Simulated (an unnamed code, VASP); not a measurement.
**TiNi: VASP beside the unnamed code**

Aim: how closely do two programs agree when they are given the same cell, functional and k mesh? The cell is taken from a series of VASP runs on this material, whose earlier steps may have relaxed, scaled or displaced it; both programs get it as it stands.

Method: plane waves, with VASP 6.6.1 beside it; relaxation of cell and atoms at PBE, in the unnamed code.

## Step 1: The structure

It takes space group Pm-3m (No. 221, cubic). The conventional cell has a = 2.988 Å, b = 2.988 Å, c = 2.988 Å, α = 90.00°, β = 90.00°, γ = 90.00°. Ni has 8 Ti at 2.59 Å nearest. Nearest to Ti lie 8 Ni at 2.59 Å. Farther neighbours are not listed.

## Step 2: unnamed code: relaxation of cell and atoms, PBE

The unnamed code runs on its default PAW (the set named soft_2) files.

The relaxed volume is the usual yardstick between codes: its relative difference is about their pressure difference at one cell divided by the bulk modulus.

Input file input.yaml:

```yaml
crystal:
  lattice:
    - [2.98806613, 0.0, 0.0]
    - [0.0, 2.98806613, 0.0]
    - [0.0, 0.0, 2.98806613]
  atoms:
    - { symbol: Ni, position: [0.0, 0.0, 0.0], spin: 1.0 }
    - { symbol: Ti, position: [0.5, 0.5, 0.5], spin: 1.0 }
hamiltonian:
  xc: pbe
  pseudopotentials: { kind: paw }
magnetization:
  spin_polarized: true
kpoints:
  mp_grid: { grid: [10, 10, 10] }
scf:
  occupations: { method: methfessel_paxton, width: 0.1 }
relax:
  f_tol: 0.01
  max_steps: 60
  cell: { stress_tol: 0.05 }
output:
  forces: true
  stress: true
  write_density: true
  write_potential: true
  elf: true
  volumetric_format: npy
```

Started as:

```
$ dft run input.yaml --threads 4 --pin off --max-ram 9216MiB --backend cpu --events-out ev --progress --plain --runs-dir out
```

Numbers of over 12 decimals in the logs are rounded to 6 here.

The log of the run:

```text
Engine: dft, x86_64-unknown-linux-gnu
Pseudopotentials: kind: paw
Pseudopotential: Ni, paw, valence charge 18, recommended cutoff 420 eV (normal), Ni.paw
Pseudopotential: Ti, paw, valence charge 12, recommended cutoff 420 eV (normal), Ti.paw
Functional definition: PBE
  parameter kappa = 0.804
  parameter beta = 0.066725
  exchange = pbe_x(kappa = kappa, mu = beta*pi^2/3)
  correlation = pbe_c(beta = beta)
Crystal: 2 atoms, lattice volume = 26.679 Å³
Basis set: ecut = 420 eV, 485 PW (Γ), exchange–correlation on 40×40×40 points (8 copies of the dense FFT grid, shifted against one another)
Bands: 20, of which v1, the nominal top of the filled ones, is band 15 counted from 1 (14 counted from 0)
Symmetry: 48 space group operations
Space group: Pm-3m (ITA 221), of the structure as read, at distance tolerance 3.0e-5 Å
Magnetic group: BNS 221.92 (UNI 1594), of the structure as read, at distance tolerance 3.0e-5 Å
k-points: 56 of 1000
Non-local potential: Ni, projectors of the file, l = 0: 3, l = 1: 2, l = 2: 3, l = 3: 1
Non-local potential: Ti, projectors of the file, l = 0: 3, l = 1: 2, l = 2: 3, l = 3: 1
PAW form: soft (Blöchl's): semilocal exchange-correlation on the pseudo side does not see the compensation charge
PAW one-centre angular grid: Ni, 590 points (default); XC on 64 Gauss nodes
PAW one-centre angular grid: Ti, 590 points (default); XC on 64 Gauss nodes
Initial density: superposition of atomic densities (chi_scale 0.1, normalization cell)
Starting moments: Σ|m| = 2 μB on 2 of 2 sites
Initial wavefunctions: pseudopotential atomic-orbital guess
Functional: x = pbe(κ = 0.804, μ = 0.219515), c = pbe(β = 0.066725)
SCF iter   1: F=—  HF=-8339.475306 eV  |F-HF|=—  |Δ(HF+E_count)|=         —  Δρ=5.98e-2 (↑5.98e-2 ↓2.97e-2)  dr2=1.24e0  dr2_m=2.24e-1  M=1.368 μB ∫|m|=1.369 μB  β_m=0.30  ethr=3.10e-3  ⟨swp⟩=3.6  Hψ=8304  notcnv=0
Mixer restart at iter 1: flushing history
preconditioner: auto → none  [metal: Δε(μ)=0.009 eV  Ē_g=5.399 eV  σ=0.100 eV  W_gap=0.05  n_scr=6 (ndim 8)  ℏωp=26.9 eV  f_vac=0.000  D(μ)=2.71/eV (n_scr^D=32)  sad-step TF]
SCF iter   2: F=—  HF=-8339.147005 eV  |F-HF|=—  |Δ(HF+E_count)|=   3.28e-1  Δρ=3.67e-2 (↑3.67e-2 ↓3.27e-2)  dr2=7.61e-1  dr2_m=1.64e-1  M=1.256 μB ∫|m|=1.257 μB  β_m=0.45  ethr=3.10e-3  ⟨swp⟩=2.0  Hψ=3615  notcnv=0  defer=36
SCF iter   3: F=—  HF=-8339.602316 eV  |F-HF|=—  |Δ(HF+E_count)|=   4.55e-1  Δρ=2.78e-2 (↑2.78e-2 ↓1.69e-2)  dr2=2.55e-1  dr2_m=5.57e-2  M=1.247 μB ∫|m|=1.251 μB  β_m=0.41  ethr=2.54e-3  ⟨swp⟩=3.0  Hψ=4483  notcnv=0  defer=37
SCF iter   4: F=—  HF=-8339.896633 eV  |F-HF|=—  |Δ(HF+E_count)|=         —  Δρ=7.38e-2 (↑7.38e-2 ↓6.73e-2)  dr2=2.59e-2  dr2_m=1.21e0  M=0.149 μB ∫|m|=0.180 μB  β_m=1.00  ethr=8.49e-4  ⟨swp⟩=2.2  Hψ=3848  notcnv=0  defer=34
Mixer restart at iter 4: flushing history
SCF iter   5: F=—  HF=-8340.141694 eV  |F-HF|=—  |Δ(HF+E_count)|=   2.45e-1  Δρ=4.34e-2 (↑3.08e-2 ↓4.34e-2)  dr2=9.81e-1  dr2_m=1.08e-2  M=0.073 μB ∫|m|=0.083 μB  β_m=0.41  ethr=1.67e-4  ⟨swp⟩=2.3  Hψ=4233  notcnv=0  defer=34
SCF iter   6: F=—  HF=-8340.424242 eV  |F-HF|=—  |Δ(HF+E_count)|=   2.83e-1  Δρ=5.39e-2 (↑5.39e-2 ↓4.59e-2)  dr2=1.89e0  dr2_m=5.89e-3  M=0.043 μB ∫|m|=0.054 μB  β_m=0.22  ethr=1.67e-4  ⟨swp⟩=3.4  Hψ=6071  notcnv=0  defer=10
SCF iter   7: F=—  HF=-8340.116944 eV  |F-HF|=—  |Δ(HF+E_count)|=   3.07e-1  Δρ=1.33e-2 (↑1.33e-2 ↓6.24e-3)  dr2=6.24e-2  dr2_m=5.87e-3  M=0.048 μB ∫|m|=0.057 μB  β_m=0.43  ethr=1.67e-4  ⟨swp⟩=2.2  Hψ=5382  notcnv=0  defer=14
SCF iter   8: F=—  HF=-8340.108828 eV  |F-HF|=—  |Δ(HF+E_count)|=   8.12e-3  Δρ=5.03e-3 (↑1.37e-3 ↓5.03e-3)  dr2=5.77e-3  dr2_m=1.58e-3  M=0.032 μB ∫|m|=0.037 μB  β_m=0.53  ethr=1.67e-4  ⟨swp⟩=2.0  Hψ=3463  notcnv=0  defer=14
SCF iter   9: F=—  HF=-8340.114848 eV  |F-HF|=—  |Δ(HF+E_count)|=   6.02e-3  Δρ=9.34e-4 (↑8.30e-4 ↓9.34e-4)  dr2=1.30e-5  dr2_m=1.87e-4  M=0.014 μB ∫|m|=0.016 μB  β_m=0.76  ethr=1.92e-5  ⟨swp⟩=2.0  Hψ=3232  notcnv=0  defer=8
SCF iter  10: F=—  HF=-8340.115076 eV  |F-HF|=—  |Δ(HF+E_count)|=   2.28e-4  Δρ=2.91e-4 (↑1.61e-4 ↓2.91e-4)  dr2=1.99e-5  dr2_m=6.96e-6  M=0.003 μB ∫|m|=0.003 μB  β_m=0.88  ethr=4.35e-8  ⟨swp⟩=2.6  Hψ=4532  notcnv=0  defer=7
SCF iter  11: F=—  HF=-8340.109031 eV  |F-HF|=—  |Δ(HF+E_count)|=         —  Δρ=1.61e-4 (↑1.59e-4 ↓1.61e-4)  dr2=1.90e-5  dr2_m=3.56e-7  M=0.002 μB ∫|m|=0.002 μB  β_m=0.88  ethr=4.35e-8  ⟨swp⟩=2.5  Hψ=3654  notcnv=0  defer=7
Mixer restart at iter 11: flushing history
iteration 11: the input's own smearing fills from here on; a Gaussian of 0.1 eV has filled iterations ahead of it
SCF iter  12: F=—  HF=-8340.109042 eV  |F-HF|=—  |Δ(HF+E_count)|=   1.15e-5  S|Δr|=    0.00e0  Δρ=3.84e-4 (↑3.84e-4 ↓3.76e-4)  dr2=9.27e-5  dr2_m=1.91e-7  M=0.002 μB ∫|m|=0.002 μB  β_m=0.44  ethr=4.35e-8  ⟨swp⟩=2.0  Hψ=3971  notcnv=0  defer=7  recentre
SCF iter  13: F=—  HF=-8340.109036 eV  |F-HF|=—  |Δ(HF+E_count)|=   5.80e-6  S|Δr|=    0.00e0  Δρ=4.19e-4 (↑3.82e-4 ↓4.19e-4)  dr2=1.39e-4  dr2_m=2.38e-7  M=0.002 μB ∫|m|=0.002 μB  β_m=0.35  ethr=4.35e-8  ⟨swp⟩=2.0  Hψ=3995  notcnv=0  defer=6
SCF iter  14: F=—  HF=-8340.109027 eV  |F-HF|=—  |Δ(HF+E_count)|=   9.85e-6  S|Δr|=    0.00e0  Δρ=4.15e-5 (↑4.15e-5 ↓3.71e-5)  dr2=2.99e-7  dr2_m=2.03e-7  M=0.002 μB ∫|m|=0.002 μB  β_m=0.44  ethr=4.35e-8  ⟨swp⟩=2.0  Hψ=3010  notcnv=0  defer=6
SCF iter  15: F=—  HF=-8340.109027 eV  |F-HF|=—  |Δ(HF+E_count)|=   1.99e-7  S|Δr|=    0.00e0  Δρ=2.59e-5 (↑2.59e-5 ↓1.92e-5)  dr2=8.60e-8  dr2_m=1.05e-7  M=0.001 μB ∫|m|=0.001 μB  β_m=0.72  ethr=3.33e-10  ⟨swp⟩=7.0  Hψ=11972  notcnv=0
SCF iter  16: F=—  HF=-8340.109027 eV  |F-HF|=—  |Δ(HF+E_count)|=   2.18e-7  S|Δr|=    0.00e0  Δρ=1.61e-5 (↑1.61e-5 ↓1.44e-5)  dr2=1.57e-7  dr2_m=1.33e-8  M=0.000 μB ∫|m|=0.000 μB  β_m=0.86  ethr=2.87e-10  ⟨swp⟩=7.0  Hψ=11649  notcnv=0
SCF iter  17: F=—  HF=-8340.109027 eV  |F-HF|=—  |Δ(HF+E_count)|=   5.18e-9  S|Δr|=    0.00e0  Δρ=8.55e-6 (↑8.55e-6 ↓4.65e-6)  dr2=3.09e-8  dr2_m=2.75e-9  M=0.000 μB ∫|m|=0.000 μB  β_m=0.93  ethr=2.87e-10  ⟨swp⟩=4.9  Hψ=11476  notcnv=0
SCF iter  18: F=—  HF=-8340.109027 eV  |F-HF|=—  |Δ(HF+E_count)|=  7.08e-10  S|Δr|=    0.00e0  Δρ=1.72e-6 (↑5.35e-7 ↓1.72e-6)  dr2=8.02e-10  dr2_m=1.83e-10  M=0.000 μB ∫|m|=0.000 μB  β_m=0.96  ethr=1.03e-10  ⟨swp⟩=6.0  Hψ=10660  notcnv=0
SCF iter  19: F=-8340.109027 eV  HF=-8340.109027 eV  |F-HF|=1.11e-10  |Δ(HF+E_count)|=  1.82e-11  S|Δr|=    0.00e0  Δρ=5.26e-7 (↑2.97e-7 ↓5.26e-7)  dr2=1.02e-10  dr2_m=1.03e-11  M=0.000 μB ∫|m|=0.000 μB  ethr=2.67e-12  ⟨swp⟩=5.0  Hψ=8963  notcnv=0
WARN: the starting moments were not kept: the SCF closed with an absolute magnetisation of 9.4e-6 μB, where they sum to 2 μB in size (2 sites). That is at most 0.1 of that sum. Measured as dr2_m measures the in/out step, that magnetisation stands 3.6e-11 eV from none, at or under the dr2_threshold of 1.0e-7 eV: it is no larger than a step whose dr2_m would equal this threshold. The system may hold no moment; this SCF [...]
SCF 1 converged in 19 iterations: F = -8340.109027 eV  dr2 = 1.02e-10
  greatest PAW one-centre occupation: 1.000 electrons in one spin orbital (limit 2), on the Ni atom at site 0 (counted from 0), in its partial waves of l = 1
relax step   1: F+E_penalty+E_count = -8340.10902693 eV  Δ(F+E_penalty+E_count) = +0.000e0 eV  max|allowed force component| = 2.104e-30 eV/Å  Δτ_max = 0.0000 Å  P = +3.756 GPa  Ω = 26.679 Å³  (19 SCF iters, dr2 threshold 1.00e-7 eV, accepted)
[...]
relax step   2: F+E_penalty+E_count = -8340.11581739 eV  Δ(F+E_penalty+E_count) = -6.790e-3 eV  max|allowed force component| = 3.155e-30 eV/Å  Δτ_max = 0.0000 Å  P = +0.080 GPa  Ω = 27.267 Å³  energy of the carried Pulay correction = -1.242e-4 eV  (11 SCF iters, dr2 threshold 2.00e-7 eV, accepted)
[...]
relax step   3: F+E_penalty+E_count = -8340.11581804 eV  Δ(F+E_penalty+E_count) = -6.447e-7 eV  max|allowed force component| = 1.611e-30 eV/Å  Δτ_max = 0.0000 Å  P = +0.003 GPa  Ω = 27.280 Å³  energy of the carried Pulay correction = -1.270e-4 eV  (8 SCF iters, dr2 threshold 1.60e-8 eV, accepted)
[...]
relax step   4: F+E_penalty+E_count = -8340.11592809 eV  Δ(F+E_penalty+E_count) = -1.101e-4 eV  max|allowed force component| = 2.482e-30 eV/Å  Δτ_max = 0.0000 Å  P = -0.002 GPa  Ω = 27.280 Å³  stress off target by 1.54e-3 GPa  SCF on the basis re-selected at this cell (its energy is not comparable with the rows above)  (7 SCF iters)
basis re-selected at this cell: Δ(F+E_penalty+E_count) = -1.101e-4 eV, ΔP = -0.004 GPa vs the last step (what re-selecting the basis moved, of the pressure what is left beyond the Pulay correction that the steps carried, after the strain that the cell walked since its last selection, with what the two solves' SCF thresholds leave and, on support functions, any second-order correction that the steps lacked; it is no measure of the basis error at this ecutwfc). The dense FFT grid was sized anew with the basis: this SCF ran on 24×24×24 points, the steps before it on 20×20×20, so part of this shift can come from that change (see relax.cell in the input reference). [rest of the remark cut]
SCF converged after 7 iterations
Stability not checked: this state was not tested for a lower state beside it, because cold or Methfessel-Paxton smearing, or corrected tetrahedra, fill the levels in a way that the test cannot read (fill_not_monotonic; see scf.lower_state_search)
Magnetization: -0.0000 μB (15.0000 up, 15.0000 down)
Absolute magnetization: 0.0000 μB (∫|ρ↑−ρ↓|, with the PAW one-centre terms)
Spin contamination: 0.0000 ħ² per cell (⟨S²⟩ above its minimum at these occupations)
Per-site moments (μB) at R_I (Å): [(-8.476356618898154e-7, 1.075401), (-5.7063041251737836e-6, 1.075401)]
Free energy (F): -8340.115928 eV
Harris-Foulkes:  -8340.115928 eV  (|F-HF|=1.09e-11)
Internal energy: -8340.115671 eV  (E = F + TS)
E sigma→0 (E₀):  -8340.115864 eV
Entropy (-TS):   -0.000257 eV (-0.129 meV/atom)
Fermi energy:    16.092843 eV
--- Per-component energies (eV) ---
  E_band       = -458.477557
  E_kinetic    = 555.374755
  E_local      = -4617.442643  (includes V_loc(G=0)·N_el)
  E_nonlocal   = 640.757862
  E_hartree    = 1944.559813
  E_xc         = -183.049005
  E_vxc        = -232.322007  (∫ρ·V_xc dr)
  E_paw        = -2675.922458  (= ΣΔE_a)
  E_vpaw       = -693.965452  (= ΣTr[D̂ρ^β])
  E_aug_tail   = 0.000597  (compensation charges beyond the density's cutoff)
  E_ewald      = -4004.394591
  E_smearing   = -0.000257  (= −TS)
  E_closure    = 0.000000  (closes the sum)
  Σ components = -8340.115928   (vs F -8340.115928, Δ=0.00e0)
--- Forces (eV/Å), atoms counted from 1 ---
  atom   1  Ni    -0.00000000     0.00000000    -0.00000000
  atom   2  Ti    -0.00000000     0.00000000    -0.00000000
  max |Σ_I F_I| component: 5.55e-30 eV/Å
--- Stress (GPa, compression-positive) ---
       -0.001539      -0.000000      -0.000000
       -0.000000      -0.001539      -0.000000
       -0.000000      -0.000000      -0.001539
  P = ⅓ Tr σ = -0.0015 GPa (-0.015 kbar)
--- Band table (eV; the first three rows and the last of 112) ---
  k-point 0 ↑: bands = [... 11 lower, 14.1166, 14.1166, 14.1166, 16.4934, 16.4934, 18.5687, 18.5687, 18.5687, ... 1 higher]
  k-point 1 ↑: bands = [... 11 lower, 14.1034, 14.1034, 14.1431, 16.4140, 16.5227, 18.3232, 18.3232, 18.5373, ... 1 higher]
  k-point 2 ↑: bands = [... 11 lower, 14.0716, 14.0716, 14.2144, 16.1868, 16.5463, 17.7745, 17.7745, 18.4532, ... 1 higher]
  k-point 55 ↓: bands = [... 11 lower, 13.9469, 13.9469, 13.9469, 14.8306, 14.8306, 19.0924, 19.0924, 22.0648, ... 1 higher]
--- Relaxed structure (3 steps of the walk, 3 accepted, 1 SCFs on fresh bases) ---
  F+E_penalty+E_count = -8340.11592809 eV   max|allowed force component| = 2.482e-30 eV/Å   (the final SCF, on the basis selected at the relaxed cell)
  cell:  # Å, volume = 27.2802 Å³
    - [3.010343, 0, 0]
    - [0, 3.010343, 0.0]
    - [0, 0.0, 3.010343]
  atoms:
    - { symbol: Ni, position: [0, 0, 0] }
    - { symbol: Ti, position: [0.5, 0.5, 0.5] }
```

Run time: 3.8 s. Hardware: 4 threads of AMD EPYC 9R45 (Zen 5), shared host; peak memory 0.43 GiB.

(Continued in part 2 of 2.)

[Lines on the potential files, build, host, timing and source positions are cut from VASP's logs without a mark.]

[Logs are printed without paths, hosts, clocks, repeated set-up lines and the standing remarks that a program may print on its own settings, such as how far it seeks lower states.]

[Hosts, paths, dates, database ids (printed as entryN), source tags and the programs' standing remarks are cut or masked in the printed files.]
